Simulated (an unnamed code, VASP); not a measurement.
# HfS3 in two plane-wave programs, part 3 of 3

Aim: how closely do two programs agree when they are given the same cell, functional and k mesh? The cell is taken from a series of runs on this material, whose earlier steps may have relaxed, scaled, displaced or heated it; both programs get it as it stands.

VASP 6.6.1 and the unnamed code.

So far: The structure; the unnamed code: zone-centre phonons, LDA; VASP: zone-centre phonons, LDA.

**3. VASP: zone-centre phonons, LDA (continued)**

Level of this step: LDA; plane waves and PAW (Hf_pv, S) (VASP).

Numbers of over 12 decimals in the logs are rounded to 6 here.

OUTCAR, selected parts (step 3):

```text
ion  position               nearest neighbor table
   1  0.285  0.750  0.655-   5 2.56   5 2.56   7 2.56   7 2.56   4 2.56   4 2.56   6 2.65   6 2.65

  LATTYP: Found a simple monoclinic cell.
 ALAT       =     5.0002110454
 B/A-ratio  =     0.7118163535
 C/A-ratio  =     1.7761651700
 COS(beta)  =    -0.1277623903

 Subroutine GETGRP returns: Found  4 space group operations
 (whereof  2 operations were pure point group operations)

The static configuration has the point symmetry S_2 .
 The point group associated with its full space group is C_2h.

 Found     18 irreducible k-points:

   k-points           NKPTS =     18   k-points in BZ     NKDIM =     18   number of bands    NBANDS=     36

   dimension x,y,z NGX =    36 NGY =   28 NGZ =   70
   dimension x,y,z NGXF=    72 NGYF=   56 NGZF=  140

   ENCUT  =  500.0 eV  36.75 Ry    6.06 a.u.   9.12  6.49 16.19*2*pi/ulx,y,z

   NELECT =      56.0000    total number of electrons

 k-points in reciprocal lattice and weights: Automatic mesh
   0.00000000  0.00000000  0.00000000       0.031
   0.25000000  0.00000000  0.00000000       0.062
   0.50000000  0.00000000  0.00000000       0.031
   0.00000000  0.25000000  0.00000000       0.062
   0.25000000  0.25000000  0.00000000       0.125
   0.50000000  0.25000000  0.00000000       0.062
   0.00000000  0.50000000  0.00000000       0.031
   0.25000000  0.50000000  0.00000000       0.062
   0.50000000  0.50000000  0.00000000       0.031
[...]
0.25000000  0.50000000  0.50000000       0.062
   0.50000000  0.50000000  0.50000000       0.031

 average (electrostatic) potential at core
       1 -37.7814       2 -37.7814       3 -87.4064       4 -87.4064       5 -86.5361
       6 -86.5361       7 -87.4189       8 -87.4189

  Total       -1.5213758     -1.0602442     -1.0442936      0.0000000      0.0000000     -0.0012896
  in kB      -15.5490754    -10.8361243    -10.6731019      0.0000000      0.0000000     -0.0131807
  external PRESSURE =     -12.3527672 kB  Pullay stress =       0.0000000 kB

  energy-cutoff  :      500.00
  volume of cell :      156.76
      direct lattice vectors                 reciprocal lattice vectors
     5.000198282  0.000000000  0.011297717     0.199932839  0.000000000  0.026214333
     0.000000000  3.559231993  0.000000000     0.000000000  0.280959488  0.000000000
    -1.154582695  0.000000000  8.805831290    -0.000256510  0.000000000  0.113527480

 POSITION                                       TOTAL-FORCE (eV/Angst)
 -----------------------------------------------------------------------------------
      0.66992      2.66942      5.77246        -0.000403     -0.000000      0.026983
      3.17570      0.88981      3.04467         0.000403      0.000000     -0.026983
      4.21902      2.66942      1.52156        -0.171671      0.000000      0.039581
     -0.37341      0.88981      7.29557         0.171671     -0.000000     -0.039581
      0.67323      0.88981      3.92986        -0.000002      0.000000      0.013845
      3.17239      2.66942      4.88727         0.000002      0.000000     -0.013845
      1.71241      0.88981      7.29555        -0.172953     -0.000000     -0.044022
      2.13321      2.66942      1.52158         0.172953      0.000000      0.044022
 -----------------------------------------------------------------------------------
    total drift:                               -0.000000     -0.000000      0.000000

 Eigenvectors and eigenvalues of the dynamical matrix
 ----------------------------------------------------

   1 f  =   14.873179 THz    93.450937 2PiTHz  496.115834 cm-1    61.510496 meV
             X         Y         Z           dx          dy          dz
      0.669920  2.669424  5.772462     0.001105    0.000000    0.067671
      3.175695  0.889808  3.044667    -0.001105   -0.000000   -0.067671
      4.219024  2.669424  1.521557    -0.491961    0.000000    0.066234
     -0.373409  0.889808  7.295572     0.491961    0.000000   -0.066234
      0.673230  0.889808  3.929863     0.000009   -0.000000    0.013671
      3.172386  2.669424  4.887266    -0.000009   -0.000000   -0.013671
      1.712410  0.889808  7.295546    -0.492834   -0.000000   -0.077039
      2.133205  2.669424  1.521583     0.492834    0.000000    0.077039

   2 f  =   14.822441 THz    93.132141 2PiTHz  494.423398 cm-1    61.300661 meV
             X         Y         Z           dx          dy          dz
      0.669920  2.669424  5.772462    -0.001803    0.000000    0.055599
      3.175695  0.889808  3.044667    -0.001803    0.000000    0.055599
      4.219024  2.669424  1.521557     0.496731   -0.000000   -0.062698
     -0.373409  0.889808  7.295572     0.496731    0.000000   -0.062698
      0.673230  0.889808  3.929863     0.000741    0.000000   -0.015232
      3.172386  2.669424  4.887266     0.000741   -0.000000   -0.015232
      1.712410  0.889808  7.295546    -0.493121   -0.000000   -0.053212
      2.133205  2.669424  1.521583    -0.493121   -0.000000   -0.053212

   3 f  =   10.115193 THz    63.555632 2PiTHz  337.406518 cm-1    41.833058 meV
             X         Y         Z           dx          dy          dz
      0.669920  2.669424  5.772462    -0.001412   -0.000000    0.217728
      3.175695  0.889808  3.044667    -0.001412   -0.000000    0.217728
      4.219024  2.669424  1.521557    -0.012910    0.000000    0.072874
     -0.373409  0.889808  7.295572    -0.012910    0.000000    0.072874
      0.673230  0.889808  3.929863     0.001944   -0.000000   -0.664025
      3.172386  2.669424  4.887266     0.001944   -0.000000   -0.664025
      1.712410  0.889808  7.295546     0.014457    0.000000    0.077290
      2.133205  2.669424  1.521583     0.014457    0.000000    0.077290

   4 f  =    9.938873 THz    62.447781 2PiTHz  331.525118 cm-1    41.103857 meV
             X         Y         Z           dx          dy          dz
      0.669920  2.669424  5.772462    -0.129182   -0.000000   -0.000368
      3.175695  0.889808  3.044667     0.129182   -0.000000    0.000368
      4.219024  2.669424  1.521557    -0.014451    0.000000    0.042238
     -0.373409  0.889808  7.295572     0.014451    0.000000   -0.042238
      0.673230  0.889808  3.929863    -0.692359   -0.000000    0.002299
      3.172386  2.669424  4.887266     0.692359   -0.000000   -0.002299
      1.712410  0.889808  7.295546     0.013221    0.000000    0.042165
      2.133205  2.669424  1.521583    -0.013221    0.000000   -0.042165

   5 f  =    9.584371 THz    60.220381 2PiTHz  319.700215 cm-1    39.637757 meV
             X         Y         Z           dx          dy          dz
      0.669920  2.669424  5.772462     0.000910    0.000000    0.121428
      3.175695  0.889808  3.044667    -0.000910    0.000000   -0.121428
      4.219024  2.669424  1.521557     0.000219   -0.000000   -0.000466
     -0.373409  0.889808  7.295572    -0.000219   -0.000000    0.000466
      0.673230  0.889808  3.929863    -0.003063    0.000000   -0.696554
      3.172386  2.669424  4.887266     0.003063   -0.000000    0.696554
      1.712410  0.889808  7.295546    -0.001775   -0.000000   -0.007376
      2.133205  2.669424  1.521583     0.001775   -0.000000    0.007376

   6 f  =    8.343984 THz    52.426797 2PiTHz  278.325344 cm-1    34.507929 meV
             X         Y         Z           dx          dy          dz
      0.669920  2.669424  5.772462    -0.359649    0.000000   -0.011041
      3.175695  0.889808  3.044667    -0.359649    0.000000   -0.011041
      4.219024  2.669424  1.521557     0.171304   -0.000000   -0.158075
     -0.373409  0.889808  7.295572     0.171304   -0.000000   -0.158075
      0.673230  0.889808  3.929863     0.503017   -0.000000    0.002853
      3.172386  2.669424  4.887266     0.503017    0.000000    0.002853
      1.712410  0.889808  7.295546     0.173806   -0.000000    0.181534
      2.133205  2.669424  1.521583     0.173806   -0.000000    0.181534

   7 f  =    7.789755 THz    48.944472 2PiTHz  259.838246 cm-1    32.215822 meV
             X         Y         Z           dx          dy          dz
      0.669920  2.669424  5.772462     0.262519    0.000000    0.044876
      3.175695  0.889808  3.044667    -0.262519    0.000000   -0.044876
      4.219024  2.669424  1.521557     0.331876   -0.000000   -0.253479
     -0.373409  0.889808  7.295572    -0.331876   -0.000000    0.253479
      0.673230  0.889808  3.929863    -0.101095    0.000000    0.013828
      3.172386  2.669424  4.887266     0.101095   -0.000000   -0.013828
      1.712410  0.889808  7.295546    -0.296401    0.000000   -0.395489
      2.133205  2.669424  1.521583     0.296401   -0.000000    0.395489

   8 f  =    7.596831 THz    47.732299 2PiTHz  253.403015 cm-1    31.417956 meV
             X         Y         Z           dx          dy          dz
      0.669920  2.669424  5.772462     0.006907    0.000000   -0.351778
      3.175695  0.889808  3.044667     0.006907    0.000000   -0.351778
      4.219024  2.669424  1.521557     0.083994   -0.000000    0.406009
     -0.373409  0.889808  7.295572     0.083994   -0.000000    0.406009
      0.673230  0.889808  3.929863    -0.045848    0.000000   -0.021853
      3.172386  2.669424  4.887266    -0.045848    0.000000   -0.021853
      1.712410  0.889808  7.295546    -0.054207   -0.000000    0.445856
      2.133205  2.669424  1.521583    -0.054207   -0.000000    0.445856

   9 f  =    7.563831 THz    47.524951 2PiTHz  252.302242 cm-1    31.281477 meV
             X         Y         Z           dx          dy          dz
      0.669920  2.669424  5.772462    -0.045347   -0.000000    0.321499
      3.175695  0.889808  3.044667     0.045347   -0.000000   -0.321499
      4.219024  2.669424  1.521557     0.030140    0.000000    0.475930
     -0.373409  0.889808  7.295572    -0.030140    0.000000   -0.475930
      0.673230  0.889808  3.929863     0.016428   -0.000000    0.059271
      3.172386  2.669424  4.887266    -0.016428   -0.000000   -0.059271
      1.712410  0.889808  7.295546     0.138900    0.000000   -0.379590
      2.133205  2.669424  1.521583    -0.138900    0.000000    0.379590

  10 f  =    7.319470 THz    45.989583 2PiTHz  244.151223 cm-1    30.270880 meV
             X         Y         Z           dx          dy          dz
      0.669920  2.669424  5.772462    -0.058766   -0.000000    0.026400
      3.175695  0.889808  3.044667    -0.058766   -0.000000    0.026400
      4.219024  2.669424  1.521557     0.271860    0.000000   -0.313683
     -0.373409  0.889808  7.295572     0.271860    0.000000   -0.313683
      0.673230  0.889808  3.929863    -0.422155   -0.000000    0.003013
      3.172386  2.669424  4.887266    -0.422155    0.000000    0.003013
      1.712410  0.889808  7.295546     0.289426    0.000000    0.248099
      2.133205  2.669424  1.521583     0.289426    0.000000    0.248099

  11 f  =    6.812936 THz    42.806938 2PiTHz  227.255077 cm-1    28.176026 meV
             X         Y         Z           dx          dy          dz
      0.669920  2.669424  5.772462     0.000000   -0.229799   -0.000000
      3.175695  0.889808  3.044667     0.000000    0.229799    0.000000
      4.219024  2.669424  1.521557    -0.000000   -0.375093    0.000000
     -0.373409  0.889808  7.295572    -0.000000    0.375093    0.000000
    [... 145 further lines ...]
      1.712410  0.889808  7.295546     0.187737   -0.000000   -0.149658
      2.133205  2.669424  1.521583     0.187737   -0.000000   -0.149658

 ELASTIC MODULI CONTR FROM IONIC RELAXATION (kBar)
 Direction    XX          YY          ZZ          XY          YZ          ZX
 --------------------------------------------------------------------------------
 XX       -1404.9151   -196.5113   -369.4101     -0.0000      0.0000    -16.7703
 YY        -196.5113   -428.8523   -666.4861      0.0000      0.0000      2.6492
 ZZ        -369.4101   -666.4861  -1256.4619      0.0000      0.0000      1.3415
 XY          -0.0000      0.0000      0.0000   -101.4039      5.8002      0.0000
 YZ           0.0000      0.0000      0.0000      5.8002   -889.3611      0.0000
 ZX         -16.7703      2.6492      1.3415      0.0000      0.0000   -560.0570
 --------------------------------------------------------------------------------
```

Harder data sets than Hf_pv exist (the GW ones), and pressures, volumes and forces can shift noticeably with them.

**4. Side by side**

Known differences besides the potentials themselves: fixed occupations in the unnamed code, narrow Gaussian smearing in VASP; the data sets hold 88 valence electrons in the unnamed code (on its default PAW (the set named soft_2) files) and 56 in VASP; the cutoff is 260 eV in the unnamed code and 500 eV in VASP; VASP's log shows a relativistic correction to its local exchange, the unnamed code's none; the unnamed code's log warns that its cutoff lies below the recommended one. Total energies have different zeros and are not compared.

Compared:

```csv
quantity,unnamed code,VASP,difference
optical mode 1 (cm⁻¹),72.4,72.9,-0.79 %
optical mode 2 (cm⁻¹),77.5,77.6,-0.19 %
optical mode 3 (cm⁻¹),82.9,86.5,-4.11 %
optical mode 4 (cm⁻¹),96.4,99.0,-2.66 %
optical mode 5 (cm⁻¹),109.2,114.9,-4.96 %
optical mode 6 (cm⁻¹),116.2,121.5,-4.37 %
optical mode 7 (cm⁻¹),121.6,123.6,-1.60 %
optical mode 8 (cm⁻¹),194.3,195.0,-0.35 %
optical mode 9 (cm⁻¹),210.7,209.7,+0.49 %
optical mode 10 (cm⁻¹),225.0,223.5,+0.67 %
optical mode 11 (cm⁻¹),227.8,227.3,+0.26 %
optical mode 12 (cm⁻¹),243.7,244.2,-0.18 %
optical mode 13 (cm⁻¹),252.3,252.3,-0.01 %
optical mode 14 (cm⁻¹),254.0,253.4,+0.25 %
optical mode 15 (cm⁻¹),258.8,259.8,-0.42 %
optical mode 16 (cm⁻¹),280.1,278.3,+0.63 %
optical mode 17 (cm⁻¹),321.9,319.7,+0.70 %
optical mode 18 (cm⁻¹),335.0,331.5,+1.04 %
optical mode 19 (cm⁻¹),338.6,337.4,+0.37 %
optical mode 20 (cm⁻¹),503.0,494.4,+1.73 %
optical mode 21 (cm⁻¹),504.8,496.1,+1.75 %
```

Modes are paired by rising frequency, not by their patterns, so a pair may set unlike modes beside each other; they are those without the splitting of longitudinal modes.

**5. Summary of results**

```json
{
  "r.m.s. difference of the optical zone-centre modes, each program's sorted by frequency (zone-centre phonons, LDA)": "3.5 cm⁻¹",
  "difference in optical mode 5 (zone-centre phonons, LDA)": "-5.0 %"
}
```

In words: The r.m.s. difference of the optical zone-centre modes, each program's sorted by frequency is 3.5 cm⁻¹ (zone-centre phonons, LDA). The data sets hold unlike numbers of valence electrons (88 in the unnamed code and 56 in VASP), so part of the differences may come from the potentials. Among the rows given in per cent, the largest difference of the zone-centre phonons, LDA pair is in optical mode 5, -5.0 %. How closely two codes agree says nothing of how well the functional describes the real material.

What the underlying runs cost (DFPT phonons, LDA, HfS3, 8 atoms, k-mesh 4×4×2), on shared hosts:

| program | cutoff | hardware | wall time |
| --- | --- | --- | --- |
| VASP | 500 eV | 2 MPI ranks of Intel Xeon Platinum 8488C (Sapphire Rapids) | not given |
| unnamed code | 260 eV | 4 threads of Arm Neoverse V2 | 28 s |

[Lines on the potential files, build, host, timing and source positions are cut from VASP's logs without a mark.]

[Logs are printed without paths, hosts, clocks, repeated set-up lines and the standing remarks that a program may print on its own settings, such as how far it seeks lower states.]

[Hosts, paths, dates, database ids (printed as entryN), source tags and the programs' standing remarks are cut or masked in the printed files.]

[VASP runs that did not converge can be left out without a line of their own.]
